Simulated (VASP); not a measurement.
# A single sheet of HgBr2 in VASP

Aim: model a single sheet of HgBr2 by a slab and find how far its highest filled level lies below the vacuum.

Calculated with VASP 6.6.1; r2SCAN; plane waves and PAW (Br, Hg).

Report form: the programs' logs are mostly left out.

**1. Starting point**

The cell holds 9 atoms: 6 Br and 3 Hg. Its edges and angles: a = 7.184 Å, b = 7.184 Å, c = 18.169 Å, α = 90.0°, β = 90.0°, γ = 120.0°. It derives from HgBr2. 1 sheet cut from a layered arrangement of the crystal. Vacuum lies along c.

Structure file:

```
Br Hg
1.0
     7.18384    0.00000    0.00000
    -3.59192    6.22139    0.00000
     0.00000    0.00000   18.16865
Br Hg
6 3
Direct
  0.00524 0.67717 0.58720
  0.67193 0.99476 0.58720
  0.32283 0.32807 0.58720
  0.99225 0.33708 0.41280
  0.66292 0.65517 0.41280
  0.34483 0.00775 0.41280
  0.66667 0.33333 0.51185
  0.33333 0.66667 0.49793
  0.00000 0.00000 0.49011
```

**2. Relaxing the slab**

All atoms relax at the fixed cell.

File INCAR:

```
SYSTEM = HgBr2
PREC = Normal
ENCUT = 300
EDIFF = 1E-05
NELM = 120
ISMEAR = 0
SIGMA = 0.05
LREAL = .FALSE.
ALGO = Normal
METAGGA = R2SCAN
LASPH = .TRUE.
NBANDS = 48
LORBIT = 11
LWAVE = .FALSE.
LCHARG = .FALSE.
KPAR = 4
IBRION = 2
NSW = 40
ISIF = 2
EDIFFG = -0.03
POTIM = 0.4
MAXMIX = 40
IDIPOL = 3
LDIPOL = .TRUE.
DIPOL = 0.5 0.5 0.5
```

File POSCAR:

```
HgBr2
1.0
    7.1838422870      0.0000000000      0.0000000000
   -3.5919211430      6.2213899170      0.0000000000
    0.0000000000      0.0000000000     18.1686489108
Br Hg
6 3
Direct
    0.0052436670      0.6771743330      0.5872010060
    0.6719306670      0.9947563330      0.5872010060
    0.3228256670      0.3280693330      0.5872010060
    0.9922516670      0.3370843330      0.4127989940
    0.6629156670      0.6551673330      0.4127989940
    0.3448326670      0.0077483330      0.4127989940
    0.6666666670      0.3333333330      0.5118511390
    0.3333333330      0.6666666670      0.4979327810
    0.0000000000      0.0000000000      0.4901121830
```

File KPOINTS:

```
Automatic mesh
0
Gamma
6 6 1
0 0 0
```

Potentials, in the order of the species: Br and Hg (PBE family, release 64).

Command:

```sh
$ mpirun -np 4 vasp_std
```

Elapsed: 12 min, on 4 MPI ranks of Intel Xeon Platinum 8259CL at 2.50GHz (Skylake/Cascade Lake), shared host; peak memory 1.5 GiB; 48 min of CPU time.

The gap is read on the k-mesh alone, so it is an upper bound where the band edges lie off the mesh. The PAW data sets were made with PBE, which is usual practice but a small mismatch for other functionals. The run keeps the 3 symmetry operations of its start, so it cannot find a distortion of lower symmetry.

Relaxation path:

```
step  energy less that of the first step (eV)  largest force (eV/Å)
   1                                   0.0000                0.1818
   2                                  -0.0067                0.1425
   3                                  -0.0187                0.0705
   4                                  -0.0201                0.0732
   5                                  -0.0210                0.0700
   6                                  -0.0233                0.0597
   7                                  -0.0271                0.0425
   8                                  -0.0316                0.0628
   9                                  -0.0275                0.1307
  10                                  -0.0322                0.0831
  11                                  -0.0337                0.0633
  12                                  -0.0356                0.0132
```

The atoms that moved most (Å):

```
atom      dx      dy      dz  length
 Hg7   0.000   0.000  -0.223   0.223
 Hg9   0.000   0.000   0.185   0.185
 Br5  -0.010   0.072   0.030   0.079
 Br6  -0.058  -0.045   0.030   0.079
 Br4   0.068  -0.027   0.030   0.079
 Br2  -0.059   0.031  -0.029   0.073
 Br3   0.057   0.035  -0.029   0.073
 Br1   0.002  -0.067  -0.029   0.073
```

The relaxed structure:

```cif
data_structure
_symmetry_space_group_name_H-M 'P 1'
_symmetry_Int_Tables_number 1
_cell_length_a 7.1838
_cell_length_b 7.1838
_cell_length_c 18.1686
_cell_angle_alpha 90.000
_cell_angle_beta 90.000
_cell_angle_gamma 120.000
_cell_volume 812.02
loop_
_atom_site_label
_atom_site_type_symbol
_atom_site_fract_x
_atom_site_fract_y
_atom_site_fract_z
_atom_site_occupancy
Br1 Br 0.00019 0.66647 0.58559 1
Br2 Br 0.66628 0.99981 0.58559 1
Br3 Br 0.33353 0.33372 0.58559 1
Br4 Br 0.99953 0.33272 0.41443 1
Br5 Br 0.66728 0.66681 0.41443 1
Br6 Br 0.33319 0.00047 0.41443 1
Hg7 Hg 0.66667 0.33333 0.49959 1
Hg8 Hg 0.33333 0.66667 0.49995 1
Hg9 Hg 0.00000 0.00000 0.50031 1
```

This step gave:

| Quantity | Value |
| --- | --- |
| electronic cycles | 106 |
| electrons | 78 |
| free energy (TOTEN) | -232.1271 eV |
| Fermi energy | -4.850 eV |
| labelled metallic, from the levels on this mesh | no |
| dipole moment | 0, 0, 0.00136 e·Å |
| gap on the k-mesh | 2.441 eV |
| least direct gap on the k-mesh | 2.441 eV |

The run ended after 12 ionic steps, 0.036 eV below its first step, once the forces on the free atoms met EDIFFG = -0.03.

Only the dipole across the slab is computed (IDIPOL = 3); zeros along the plane are no results.

**3. Vacuum level and density of states**

A static run writes the electrostatic potential without exchange and correlation (LVHAR), which is flat in the vacuum and gives the level to count from. The dipole correction cancels the field that unlike faces would set up across the vacuum.

File INCAR:

```
SYSTEM = HgBr2
PREC = Normal
ENCUT = 300
EDIFF = 1E-06
NELM = 120
ISMEAR = 0
SIGMA = 0.05
LREAL = .FALSE.
ALGO = Normal
METAGGA = R2SCAN
LASPH = .TRUE.
NBANDS = 61
LORBIT = 11
LWAVE = .FALSE.
LCHARG = .TRUE.
IDIPOL = 3
LDIPOL = .TRUE.
DIPOL = 0.5 0.5 0.5
LVHAR = .TRUE.
LVACPOTAV = .TRUE.
LELF = .TRUE.
NEDOS = 1500
```

File POSCAR:

```
HgBr2
1.0
    7.1838422870      0.0000000000      0.0000000000
   -3.5919211430      6.2213899170      0.0000000000
    0.0000000000      0.0000000000     18.1686489108
Br Hg
6 3
Direct
    0.0001914513      0.6664697492      0.5855856277
    0.6662782989      0.9998085487      0.5855856277
    0.3335302508      0.3337217011      0.5855856277
    0.9995301938      0.3327169289      0.4144303031
    0.6672830711      0.6668132638      0.4144303031
    0.3331867362      0.0004698062      0.4144303031
    0.6666666670      0.3333333330      0.4995910440
    0.3333333330      0.6666666670      0.4999512481
    0.0000000000      0.0000000000      0.5003060185
```

KPOINTS is that of step 2.

File KPOINTS_OPT:

```
Line mode
14
Line-mode
Reciprocal
  0.00000000   0.00000000   0.00000000 GAMMA
  0.50000000   0.00000000   0.00000000 M

  0.50000000   0.00000000   0.00000000 M
  0.33333333   0.33333333   0.00000000 K

  0.33333333   0.33333333   0.00000000 K
  0.00000000   0.00000000   0.00000000 GAMMA
```

Command:

```sh
$ mpirun -np 4 vasp_std
```

Elapsed: 6.8 min, on 4 MPI ranks; peak memory 0.9 GiB; 27 min of CPU time.

Within 0.02 Å the cell has space group P-3m1; at a tight tolerance a small distortion makes it P3.

Numbers from this step:

| Property | Result |
| --- | --- |
| electronic cycles | 29 |
| Fermi energy | -4.878 eV |
| least gap on mesh and path | 2.441 eV |
| least direct gap on mesh and path | 2.441 eV |
| dipole moment | 0, 0, 0.001366 e·Å |
| vacuum levels | 2.293, 2.287 eV |
| ionisation potentials of the upper and lower face | 7.390, 7.384 eV |
| electron affinities of the upper and lower face | 4.949, 4.943 eV |

The electronic bands at the labelled points (eV, zero at the valence-band top; v1 is the highest filled band, c1 the lowest empty one):

```
          point     v4     v3     v2     v1    c1    c2    c3    c4
              Γ  -0.34  -0.34   0.00   0.00  2.44  3.23  3.23  5.68
0.54 of the way  -0.29  -0.23  -0.21  -0.10  2.86  3.01  3.17  6.42
              M  -0.31  -0.31  -0.22  -0.08  2.77  3.13  3.14  6.54
0.46 of the way  -0.25  -0.18  -0.17  -0.08  2.82  3.08  3.08  6.55
              K  -0.36  -0.08  -0.08  -0.08  2.96  2.97  2.97  6.55
0.46 of the way  -0.35  -0.20  -0.20  -0.05  2.93  3.05  3.05  6.48
              Γ  -0.34  -0.34   0.00   0.00  2.44  3.23  3.23  5.68
```

Of the projections kept (Br, Hg), the largest for each band there; the rest of the weight can lie on other orbitals:

```
point       v4       v3       v2       v1       c1       c2       c3       c4
    Γ  Br 0.84  Br 0.84  Br 0.82  Br 0.82  Br 0.50  Hg 0.51  Hg 0.52  Hg 0.61
    M  Br 0.87  Br 0.87  Br 0.84  Br 0.83  Hg 0.57  Br 0.50  Br 0.50  Br 0.50
    K  Br 0.86  Br 0.84  Br 0.84  Br 0.84  Hg 0.53  Hg 0.53  Hg 0.53  Hg 0.54
    Γ  Br 0.84  Br 0.84  Br 0.82  Br 0.82  Br 0.50  Hg 0.51  Hg 0.52  Hg 0.61
```

The density of states has structure finer than the step of the table below, so its rows give means over 0.5 eV, whole bins alone (the curve runs from -12.0 to 10.3 eV). Peaks (eV: height): total -5.58: 51.2, -5.12: 60.5, -0.19: 33.5, 9.67: 27.5; Br s -5.30: 0.488, 6.66: 0.721, 6.93: 0.308, 7.20: 0.429; Br p -1.56: 9.57, -1.29: 9.71, -0.83: 6.82, -0.19: 19.6; Hg s -3.75: 4.45, 3.10: 7.03; Hg p 6.66: 2.07, 7.93: 1.52, 8.30: 2.06, 9.03: 3.76.

Means over bins of 0.091 eV. Density of states against energy, zero at the valence-band top; means over each step; values in states/eV/cell:

```
energy (eV)   total     Br s    Br p     Hg s     Hg p     Hg d
       -6.5       0        0       0        0        0        0
       -6.0   0.370   3.0e-4  0.0217   3.4e-5   9.3e-5    0.306
       -5.5    35.4    0.170    1.70    0.150   0.0211     29.4
       -5.0    24.1   0.0653   0.309   0.0420  0.00881     21.9
       -4.5       0        0       0        0        0        0
       -4.0    4.78   0.0447    1.28     1.21   3.7e-4    0.475
       -3.5    6.78    0.203    1.83     1.63  0.00120    0.646
       -3.0   0.453   0.0193   0.130   0.0916  0.00231   0.0490
       -2.5    4.47   0.0191    2.10  0.00117    0.241    0.119
       -2.0    7.58   0.0251    3.72  0.00732    0.354    0.366
       -1.5    14.3   0.0281    7.81   0.0113    0.548    0.370
       -1.0    8.97   0.0111    5.33  0.00415    0.235    0.180
       -0.5    12.9   0.0160    7.42  0.00403   0.0228     1.31
        0.0    11.6  0.00715    6.85  0.00114  0.00631     1.32
        0.5       0        0       0        0        0        0
        1.0       0        0       0        0        0        0
        1.5       0        0       0        0        0        0
        2.0       0        0       0        0        0        0
        2.5   0.997   0.0512   0.278    0.328   9.7e-5   0.0101
        3.0    10.5    0.160    3.35     3.89   0.0107   0.0598
        3.5   0.430  0.00196   0.145    0.163   1.5e-4  0.00110
        4.0       0        0       0        0        0        0
        4.5       0        0       0        0        0        0
        5.0       0        0       0        0        0        0
        5.5  0.0950  0.00706  4.5e-4        0   0.0169        0
        6.0   0.683   0.0471  0.0206        0    0.119  0.00139
        6.5    4.73    0.272   0.198  0.00390    0.776  0.00558
        7.0    4.46    0.210   0.280   0.0194    0.652  0.00815
        7.5    5.92    0.187   0.410   0.0281    0.700   0.0149
        8.0    9.12    0.139   0.453   0.0154    0.945   0.0292
        8.5    11.2   0.0626   0.559  0.00951     1.61   0.0564
        9.0    17.1   0.0359    1.23  0.00897     2.54    0.144
        9.5    15.7   0.0220   0.756   0.0170    0.550    0.364
       10.0    13.4   0.0215   0.875   0.0251    0.237    0.212
```

Zero at the Fermi level. The planar average of the electrostatic potential by height:

height (Å), planar average of the electrostatic potential (eV) and a bar from the least value:
```
      0.0       7.17 ##############################
      0.5       7.17 ##############################
      1.0       7.17 ##############################
      1.5       7.17 ##############################
      2.0       7.17 ##############################
      2.5       7.17 ##############################
      3.0       7.17 ##############################
      3.5       7.17 ##############################
      4.0       7.17 ##############################
      4.5       7.16 ##############################
      5.0       7.16 ##############################
      5.5       7.11 ##############################
      6.0       6.88 #############################
      6.5       5.76 ##########################
      7.0       0.23 ###########
      7.5      -3.54 
      8.0      -2.60 ###
      8.5       0.02 ##########
      9.0      -0.96 ########
      9.5      -0.36 #########
     10.0      -1.28 #######
     10.5      -3.68 
     11.0      -1.78 #####
     11.5       4.68 #######################
     12.0       6.68 #############################
     12.5       7.08 ##############################
     13.0       7.15 ##############################
     13.5       7.17 ##############################
     14.0       7.17 ##############################
     14.5       7.17 ##############################
     15.0       7.17 ##############################
     15.5       7.17 ##############################
     16.0       7.17 ##############################
     16.5       7.17 ##############################
     17.0       7.17 ##############################
     17.5       7.17 ##############################
     18.0       7.17 ##############################
```

Density of states in the PAW spheres, an atom over height of the layer and energy from the Fermi level.

Ten even steps from '_' (0.00 states/eV) to '@' (2.40 states/eV), each cell a mean:
```
______
______
______
**::**
@@--@@
::__::
--__--
::__::
++..++
++..++
::__::
::..::
..__..
______
______
______
__..__
::++::
..--..
______
______
______
```
Columns: height of the layer (Å) from 7.5 to 10.6; rows upwards: energy from the Fermi level (eV) from -4.9 to 0.5.

Valence density in the ca plane at fractional y = 0.000, with atoms of Br and Hg within 0.2 Å of it. It is the smooth field of the valence electrons, not physical close to the nuclei.

Values in e/Å³, 9 rows by 16 columns, each cell a mean:
```
0.0 0.0 0.0 0.0 0.0 0.0 0.0 1.5 2.1 0.1 0.0 0.0 0.0 0.0 0.0 0.0
0.0 0.0 0.0 0.0 0.0 0.0 0.0 0.2 0.3 0.5 0.1 0.0 0.0 0.0 0.0 0.0
0.0 0.0 0.0 0.0 0.0 0.0 0.0 0.0 0.5 0.7 0.4 0.0 0.0 0.0 0.0 0.0
0.0 0.0 0.0 0.0 0.0 0.0 0.0 0.0 0.4 0.9 0.3 0.0 0.0 0.0 0.0 0.0
0.0 0.0 0.0 0.0 0.0 0.1 0.4 0.2 0.1 0.2 0.1 0.0 0.0 0.0 0.0 0.0
0.0 0.0 0.0 0.0 0.0 0.2 0.7 0.6 0.0 0.0 0.0 0.0 0.0 0.0 0.0 0.0
0.0 0.0 0.0 0.0 0.0 0.2 0.9 0.6 0.1 0.0 0.0 0.0 0.0 0.0 0.0 0.0
0.0 0.0 0.0 0.0 0.0 0.0 0.2 0.4 0.4 0.0 0.0 0.0 0.0 0.0 0.0 0.0
0.0 0.0 0.0 0.0 0.0 0.0 0.1 2.0 2.7 0.1 0.0 0.0 0.0 0.0 0.0 0.0
```
Columns run along c (18.2 Å), rows up along a (7.2 Å). Atoms in or near the plane, at fractional coordinates: Br at (0.59, 0.67), Br at (0.41, 0.33), Hg at (0.50, 0.00).

Electrostatic potential energy in the ca plane at fractional y = 0.000, with atoms of Br and Hg within 0.2 Å of it. With pseudopotentials it is smooth inside the atoms' cores, unlike the true potential.

Ten even steps from '0' (-31 eV) to '9' (2 eV), each cell a mean:
```
99999999999999999997411258999999999999999999
99999999999999999998643478999999999999999999
99999999999999999999876788899999999999999999
99999999999999999999998862268999999999999999
99999999999999999999999710017999999999999999
99999999999999999999999600006999999999999999
99999999999999999999999710017999999999999999
99999999999999999999999873379999999999999999
99999999999999999878899998899999999999999999
99999999999999997102799999999999999999999999
99999999999999983000389999999999999999999999
99999999999999982000389999999999999999999999
99999999999999996101689999999999999999999999
99999999999999998757888899999999999999999999
99999999999999999988755689999999999999999999
99999999999999999997422368999999999999999999
99999999999999999986310258999999999999999999
```
Columns run along c (18.2 Å; values clipped at the 3rd and 97th percentile), rows up along a (7.2 Å). Atoms in or near the plane, at fractional coordinates: Br at (0.59, 0.67), Br at (0.41, 0.33), Hg at (0.50, 0.00).

ELF in the ca plane at fractional y = 0.000, with atoms of Br and Hg within 0.2 Å of it. It is the smooth field of the valence electrons, not physical close to the nuclei.

Ten even steps from '0' (0.00) to '9' (0.90), each cell a mean:
```
00000000000000000012300131000000000000000000
00000000000000000001332322221000000000000000
00000000000000000000122246776310000000000000
00000000000000000000011589998631000000000000
00000000000000000000004898899852000000000000
00000000000000000000015896699853000000000000
00000000000000000000003898899742000000000000
00000000000000124554101589998631000000000000
00000000000001368888620157775310000000000000
00000000000002589999851012221000000000000000
00000000000124699868972000000000000000000000
00000000000013699868972000000000000000000000
00000000000213589999851000000000000000000000
00000000000001368997421110000000000000000000
00000000000000124543233321000000000000000000
00000000000000000112311231000000000000000000
00000000000010000013203132000000000000000000
```
Columns run along c (18.2 Å), rows up along a (7.2 Å). Atoms in or near the plane, at fractional coordinates: Br at (0.59, 0.67), Br at (0.41, 0.33), Hg at (0.50, 0.00).

The density of states holds every band computed, so its fall toward the upper end of the range is no gap.

The map of layer states is cut here 0.5 eV above the Fermi level, so it leaves out the states above that, and it starts at -5 eV, leaving out a taller peak below that would set the scale.

The vacuum level lies 7.39 eV above the highest filled level at the upper face; both faces agree, as the slab has next to no dipole.

The program found no field-free point at its default tolerance, but its printed level agrees with the flat part of the planar average.

**4. Derived quantities**

This step: slab, r2SCAN; plane waves and PAW (VASP 6.6.1).

Derived from the runs above.

This step gave:

```yaml
ionisation_potential_at_the_upper_face: 7.390 eV
```

**5. Summary of results**

```
ionisation potential of the slab : 7.39 eV
```

**Reading.** The ionisation potential is 7.39 eV at both faces. The atom that ends on top (Br) moved inwards by 0.03 Å, counted from the mean of all atoms. Semilocal band edges put the ionisation potential too low and the gap too small. Spin-orbit coupling is left out, which matters for the heavy elements here. The cell in the plane was kept as given and was not relaxed here. The slab has a gap, so the level below the vacuum is counted from the highest filled level.

[Lines on the potential files, build, host, timing and source positions are cut from VASP's logs without a mark.]

[Logs are printed without paths, hosts, clocks, repeated set-up lines and the standing remarks that a program may print on its own settings, such as how far it seeks lower states.]

[Hosts, paths, dates, database ids (printed as entryN), source tags and the programs' standing remarks are cut or masked in the printed files.]

[In band tables of VASP the shares of atoms and orbitals are scaled to a sum of 1 inside the atoms' spheres.]

[Runs that stopped without an error message from VASP are left out.]
